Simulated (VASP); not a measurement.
# ZnPt3 (Pm-3m) in VASP: relaxation of the atoms with r2SCAN

Aim: the relaxation of the atoms of ZnPt3 with r2SCAN.

Everything below comes from runs of VASP 6.6.1. Logs are shortened: lines on timing, memory, paths and dates and some standing lists are left out, and cuts for length are marked.

## 1. The cell of the first run

Symmetry: Pm-3m, No. 221, cubic system. Conventional cell: a = 3.843 Å, b = 3.843 Å, c = 3.843 Å, α = 90.00°, β = 90.00°, γ = 90.00°. Within 3.6 Å of Zn (site symmetry m-3m) lie 12 Pt at 2.72 Å. Within 3.6 Å of Pt (site symmetry 4/mmm) lie 4 Zn at 2.72 Å and 8 Pt at 2.72 Å.

## 2. Relaxation of the atoms, r2SCAN

POSCAR reads:

```
ZnPt3
1.0
    3.8432665700      0.0000000000      0.0000000000
    0.0000000000      3.8432665700      0.0000000000
    0.0000000000      0.0000000000      3.8432665700
Zn Pt
1 3
Direct
    0.0000000000      0.0000000000      0.0000000000
    0.0000000000      0.5000000000      0.5000000000
    0.5000000000      0.0000000000      0.5000000000
    0.5000000000      0.5000000000      0.0000000000
```

INCAR.step1 reads:

```
ALGO = Normal
EDIFF = 1E-4
ENCUT = 520
GGA = PE
ISMEAR = -1
LASPH = True
LCHARG = False
LREAL = False
LWAVE = True
NELM = 80
PREC = Accurate
SIGMA = 0.1
```

INCAR.step2 reads:

```
ALGO = Normal
EDIFF = 1E-6
EDIFFG = -0.01
ENCUT = 520
IBRION = 2
ISIF = 2
ISMEAR = -1
ISTART = 1
LASPH = True
LCHARG = False
LMIXTAU = True
LREAL = False
LWAVE = False
METAGGA = R2SCAN
NELM = 80
NSW = 50
PREC = Accurate
SIGMA = 0.1
```

KPOINTS reads:

```
k-points
0
Gamma
  9 9 9
```

Potentials or basis: VASP PAW PBE potentials, release 64 (Zn, Pt).

On the command line:

```bash
cat potpaw_PBE.64/Zn/POTCAR potpaw_PBE.64/Pt/POTCAR > POTCAR
cp INCAR.step1 INCAR
mpirun -np 1 vasp_std > vasp.out
cp INCAR.step2 INCAR
mpirun -np 1 vasp_std > vasp.out
```

OUTCAR:

```text
EDIFF = 1E-6
   EDIFFG = -0.01
   ENCUT = 520
   IBRION = 2
   ISIF = 2
   ISMEAR = -1
   ISTART = 1
   LASPH = True
   LREAL = False
   METAGGA = R2SCAN
   NELM = 80
   NSW = 50
   PREC = Accurate

 ion  position               nearest neighbor table
   1  0.000  0.000  0.000-   2 2.72   3 2.72   4 2.72   2 2.72   3 2.72   2 2.72   4 2.72   2 2.72
                             3 2.72   4 2.72   3 2.72   4 2.72
   2  0.000  0.500  0.500-   1 2.72   3 2.72   4 2.72   1 2.72   4 2.72   1 2.72   3 2.72   1 2.72
                             3 2.72   4 2.72   4 2.72   3 2.72
   3  0.500  0.000  0.500-   1 2.72   2 2.72   4 2.72   1 2.72   4 2.72   2 2.72   4 2.72   4 2.72
                             1 2.72   2 2.72   1 2.72   2 2.72
   4  0.500  0.500  0.000-   1 2.72   2 2.72   3 2.72   2 2.72   3 2.72   1 2.72   3 2.72   3 2.72
                             1 2.72   2 2.72   2 2.72   1 2.72

  LATTYP: Found a simple cubic cell.
 ALAT       =     3.8432665700

  Lattice vectors:

 A1 = (   3.8432665700,   0.0000000000,   0.0000000000)
 A2 = (   0.0000000000,   3.8432665700,   0.0000000000)
 A3 = (   0.0000000000,   0.0000000000,   3.8432665700)

Analysis of symmetry for initial positions (statically):
=====================================================================
 Subroutine PRICEL returns:
 Original cell was already a primitive cell.

 Routine SETGRP: Setting up the symmetry group for a
 simple cubic supercell.

 Subroutine GETGRP returns: Found 48 space group operations
 (whereof 48 operations were pure point group operations)
 out of a pool of 48 trial point group operations.

The static configuration has the point symmetry O_h .

Analysis of symmetry for dynamics (positions and initial velocities):
=====================================================================
 Subroutine PRICEL returns:
 Original cell was already a primitive cell.

 Routine SETGRP: Setting up the symmetry group for a
 simple cubic supercell.

 Subroutine GETGRP returns: Found 48 space group operations
 (whereof 48 operations were pure point group operations)
 out of a pool of 48 trial point group operations.

The dynamic configuration has the point symmetry O_h .

 Subroutine INISYM returns: Found 48 space group operations
 (whereof 48 operations are pure point group operations),
 and found     1 'primitive' translations

----------------------------------------------------------------------------------------

                                     Primitive cell

  volume of cell :      56.7677

  direct lattice vectors                    reciprocal lattice vectors
     3.843266570  0.000000000  0.000000000     0.260195326  0.000000000  0.000000000
     0.000000000  3.843266570  0.000000000     0.000000000  0.260195326  0.000000000
     0.000000000  0.000000000  3.843266570     0.000000000  0.000000000  0.260195326

  length of vectors
     3.843266570  3.843266570  3.843266570     0.260195326  0.260195326  0.260195326

  position of ions in fractional coordinates (direct lattice)
     0.000000000  0.000000000  0.000000000
     0.000000000  0.500000000  0.500000000
     0.500000000  0.000000000  0.500000000
     0.500000000  0.500000000  0.000000000

  ion indices of the primitive-cell ions
   primitive index   ion index
                 1           1
                 2           2
                 3           3
                 4           4

----------------------------------------------------------------------------------------

 KPOINTS: k-points

Automatic generation of k-mesh.
 Grid dimensions read from file:
 generate k-points for:    9    9    9

 Generating k-lattice:

  Cartesian coordinates                     Fractional coordinates (reciprocal lattice)
     0.028910592  0.000000000  0.000000000     0.111111111  0.000000000  0.000000000
     0.000000000  0.028910592  0.000000000     0.000000000  0.111111111  0.000000000
     0.000000000  0.000000000  0.028910592     0.000000000  0.000000000  0.111111111

  Length of vectors
     0.028910592  0.028910592  0.028910592

  Shift w.r.t. Gamma in fractional coordinates (k-lattice)
     0.000000000  0.000000000  0.000000000

 Subroutine IBZKPT returns following result:
 ===========================================

 Found     35 irreducible k-points:

 Following reciprocal coordinates:
            Coordinates               Weight
  0.000000  0.000000  0.000000      1.000000
  0.111111  0.000000  0.000000      6.000000
  0.222222  0.000000  0.000000      6.000000
  0.333333  0.000000  0.000000      6.000000
  0.444444  0.000000  0.000000      6.000000
  0.111111  0.111111  0.000000     12.000000
[... 16 lines left out ...]
  0.333333  0.333333  0.111111     24.000000
  0.444444  0.333333  0.111111     48.000000
 [... further k-points ...]
   k-points           NKPTS =     35   k-points in BZ     NKDIM =     35   number of bands    NBANDS=     25
   number of dos      NEDOS =    301   number of ions     NIONS =      4
   total plane-waves  NPLWV =  27000
   dimension x,y,z NGX =    30 NGY =   30 NGZ =   30
   dimension x,y,z NGXF=    60 NGYF=   60 NGZF=   60
   ions per type =               1   3
   NGX,Y,Z   is equivalent  to a cutoff of  12.98, 12.98, 12.98 a.u.
   NGXF,Y,Z  is equivalent  to a cutoff of  25.95, 25.95, 25.95 a.u.
 SYSTEM =  unknown system
   PREC   = accura    normal or accurate (medium, high low for compatibility)
   ISTART =      1    job   : 0-new  1-cont  2-samecut
   ICHARG =      0    charge: 1-file 2-atom 10-const
   ISPIN  =      1    spin polarized calculation?
   LNONCOLLINEAR =      F non collinear calculations
   LSORBIT =      F    spin-orbit coupling
   LASPH  =      T    aspherical Exc in radial PAW
   ENCUT  =  520.0 eV  38.22 Ry    6.18 a.u.   7.15  7.15  7.15*2*pi/ulx,y,z
   NELM   =     80;   NELMIN=  2; NELMDL=  0     # of ELM steps
   EDIFF  = 0.1E-05   stopping-criterion for ELM
   LREAL  =      F    real-space projection
   EDIFFG = -.1E-01   stopping-criterion for IOM
   NSW    =     50    number of steps for IOM
   IBRION =      2    ionic relax: 0-MD 1-quasi-New 2-CG
   NFREE  =      1    steps in history (QN), initial steepest desc. (CG)
   ISIF   =      2    stress and relaxation
   ISYM   =      2    0-nonsym 1-usesym 2-fastsym
   POTIM  = 0.5000    time-step for ionic-motion
   TEBEG  =    0.0;   TEEND  =   0.0 temperature during run
   PSTRESS=    0.0 pullay stress
   NELECT =      42.0000    total number of electrons
   NUPDOWN=      -1.0000    fix difference up-down
   EMIN   =  10.00;   EMAX   =-10.00  energy-range for DOS
   EFERMI =   0.00;   METHOD = LEGACY
   ISMEAR =    -1;   SIGMA  =   0.10  broadening in eV -4-tet -1-fermi 0-gaus
   EFERMI_NEDOS =   21; number of points for ismear=-14 and -15
   IALGO  =     38    algorithm
   IMIX   =      4    mixing-type and parameters
     AMIX     =   0.40;   BMIX     =  1.00
     AMIX_MAG =   1.60;   BMIX_MAG =  1.00
  volume/ion in A,a.u.               =      14.19        95.77
  Fermi-wavevector in a.u.,A,eV,Ry     =   1.480667  2.798055 29.829073  2.192375
  Thomas-Fermi vector in A             =   2.594673
   LORBIT       =      0    0 simple, 1 ext, 2 COOP (PROOUT), +10 PAW based schemes
   METAGGA = R2SCAN    functional components
   LHFCALC =     F    Hartree Fock is set to
   AEXX    =    0.0000 exact exchange contribution
   IVDW    =     0    specifies the selected vdW correction
   LEPSILON=     F    determine dielectric tensor
   LRPA    =     F    only Hartree local field effects (RPA)
 conjugate gradient relaxation of ions
 non-spin polarized calculation
  energy-cutoff  :      520.00
  volume of cell :       56.77
 maximum number of plane-waves:      1551
 NGX is ok and might be reduce to    30
   NGX = 15   NGY = 15   NGZ = 15

 number of electron      41.9999970 magnetization

 Free energy of the ion-electron system (eV)
  ---------------------------------------------------
  ext. energy  EPLUGINS =         0.00000000
  ---------------------------------------------------
  free energy    TOTEN  =      -164.81615317 eV

  energy without entropy =     -164.71450012  energy(sigma->0) =     -164.76532664

 E-fermi :   9.6580     XC(G=0): -14.5531

 val. band max:        9.6418008590   @ k =   0.4444   0.4444   0.1111
 cond. band min:       9.6613415159   @ k =   0.1111   0.1111   0.0000
 fundamental gap:      0.0195406569
 Fermi energy:         9.6579583465

 k-point     1 :       0.0000    0.0000    0.0000
  band No.  band energies     occupation
      1      -1.2192      2.00000
      2       1.6686      2.00000
      3       1.6686      2.00000
      4       1.8728      2.00000
      5       1.9145      2.00000
      6       1.9145      2.00000
[... 17 lines left out ...]
     24      10.8780      0.00001
     25      17.4454      0.00000

 k-point     2 :       0.1111    0.0000    0.0000
  band No.  band energies     occupation
      1      -1.0484      2.00000
      2       1.7150      2.00000
      3       1.7339      2.00000
      4       1.9484      2.00000
      5       1.9677      2.00000
      6       1.9677      2.00000
[... 17 lines left out ...]
     24      11.9273      0.00000
     25      17.3008      0.00000

 k-point     3 :       0.2222    0.0000    0.0000
  band No.  band energies     occupation
      1      -0.5499      2.00000
      2       1.8290      2.00000
      3       1.8980      2.00000
      4       2.0387      2.00000
      5       2.1124      2.00000
      6       2.1124      2.00000
[... 17 lines left out ...]
     24      13.3125      0.00000
     25      16.4837      0.00000

 k-point     4 :       0.3333    0.0000    0.0000
  band No.  band energies     occupation
      1       0.2260      2.00000
      2       1.9355      2.00000
      3       2.0804      2.00000
      4       2.1510      2.00000
      5       2.2995      2.00000
      6       2.2995      2.00000
[... 17 lines left out ...]
     24      14.8346      0.00000
     25      15.7979      0.00000

 k-point     5 :       0.4444    0.0000    0.0000
  band No.  band energies     occupation
      1       1.1412      2.00000
      2       1.8279      2.00000
      3       2.1952      2.00000
      4       2.2313      2.00000
      5       2.4398      2.00000
      6       2.4398      2.00000
[... 17 lines left out ...]
     24      16.4202      0.00000
     25      16.4202      0.00000

 k-point     6 :       0.1111    0.1111    0.0000
  band No.  band energies     occupation
      1      -0.8811      2.00000
      2       1.7733      2.00000
      3       1.7804      2.00000
      4       1.9928      2.00000
      5       2.0047      2.00000
      6       2.0059      2.00000
[... 17 lines left out ...]
     24      12.5500      0.00000
     25      17.3715      0.00000
[... 393 lines left out ...]
 k-point    21 :       0.3333    0.2222    0.1111
  band No.  band energies     occupation
      1       0.8600      2.00000
      2       2.1040      2.00000
      3       2.1574      2.00000
      4       2.3465      2.00000
      5       2.3639      2.00000
      6       2.4212      2.00000
[... 17 lines left out ...]
     24      14.7771      0.00000
     25      15.2479      0.00000

 k-point    22 :       0.4444    0.2222    0.1111
  band No.  band energies     occupation
      1       1.6149      2.00000
      2       2.0694      2.00000
      3       2.2891      2.00000
      4       2.3730      2.00000
      5       2.4101      2.00000
      6       2.6101      2.00000
[... 17 lines left out ...]
     24      14.2838      0.00000
     25      15.6227      0.00000

 k-point    23 :       0.3333    0.3333    0.1111
  band No.  band energies     occupation
      1       1.3881      2.00000
      2       2.1678      2.00000
      3       2.2084      2.00000
      4       2.4107      2.00000
      5       2.4853      2.00000
      6       2.5436      2.00000
[... 17 lines left out ...]
     24      13.9109      0.00000
     25      15.5831      0.00000

 k-point    24 :       0.4444    0.3333    0.1111
  band No.  band energies     occupation
      1       1.8974      2.00000
      2       2.1537      2.00000
      3       2.2699      2.00000
      4       2.4217      2.00000
      5       2.5552      2.00000
      6       2.7763      2.00000
[... 17 lines left out ...]
     24      12.9298      0.00000
     25      16.3360      0.00000

 [... further k-points ...]

------------------------ aborting loop because EDIFF is reached ----------------------------------------

  FORCE on cell =-STRESS in cart. coord.  units (eV):
  Direction    XX          YY          ZZ          XY          YZ          ZX
  --------------------------------------------------------------------------------------
  -------------------------------------------------------------------------------------
  Total        4.1315624      4.1315624      4.1315624      0.0000000      0.0000000     -0.0000000
  in kB      116.6066661    116.6066661    116.6066661      0.0000000      0.0000000     -0.0000000
  external PRESSURE =     116.6066661 kB  Pullay stress =       0.0000000 kB

 VOLUME and BASIS-vectors are now :
 -----------------------------------------------------------------------------
  energy-cutoff  :      520.00
  volume of cell :       56.77
      direct lattice vectors                 reciprocal lattice vectors
     3.843266570  0.000000000  0.000000000     0.260195326  0.000000000  0.000000000
     0.000000000  3.843266570  0.000000000     0.000000000  0.260195326  0.000000000
     0.000000000  0.000000000  3.843266570     0.000000000  0.000000000  0.260195326

 POSITION                                       TOTAL-FORCE (eV/Angst)
 -----------------------------------------------------------------------------------
      0.00000      0.00000      0.00000         0.000000      0.000000      0.000000
      0.00000      1.92163      1.92163         0.000000      0.000000      0.000000
      1.92163      0.00000      1.92163         0.000000      0.000000      0.000000
      1.92163      1.92163      0.00000         0.000000      0.000000      0.000000
 -----------------------------------------------------------------------------------
    total drift:                                0.000000      0.000000     -0.000000

  FREE ENERGIE OF THE ION-ELECTRON SYSTEM (eV)
  ---------------------------------------------------
  free  energy   TOTEN  =      -164.8161531672 eV

  energy  without entropy=     -164.7145001224  energy(sigma->0) =     -164.76532664

 reached required accuracy - stopping structural energy minimisation
```

It took 2.5 min on 1 thread of Intel Xeon 6975P-C (Granite Rapids), shared host; peak memory 0.2 GiB.

What came out:

```
Free energy             : -164.8162 eV
Pressure after relaxing : 11.7 GPa
Band gap on the k mesh  : zero (bands 21 and 22 overlap by 1.14 eV)
```

Final structure:
```yaml
crystal:
  lattice:
    - [3.84327, 0.00000, 0.00000]
    - [0.00000, 3.84327, 0.00000]
    - [0.00000, 0.00000, 3.84327]
  atoms:
    - { symbol: Zn, position: [0.00000, 0.00000, 0.00000] }
    - { symbol: Pt, position: [0.00000, 0.50000, 0.50000] }
    - { symbol: Pt, position: [0.50000, 0.00000, 0.50000] }
    - { symbol: Pt, position: [0.50000, 0.50000, 0.00000] }
```

Levels at points of the mesh, in eV from the Fermi level:
| k point | band 19 | band 20 | band 21 | band 22 | band 23 | band 24 |
| --- | --- | --- | --- | --- | --- | --- |
| (0.00, 0.00, 0.00) | 0.88 | 0.88 | 0.88 | 1.22 | 1.22 | 1.22 |

Caveat: the relaxation stopped at its first step, so nothing moved; the PAW data sets were made with another functional, which shifts forces and pressure a little; spin-orbit coupling is left out, which moves the levels of the heavy elements.
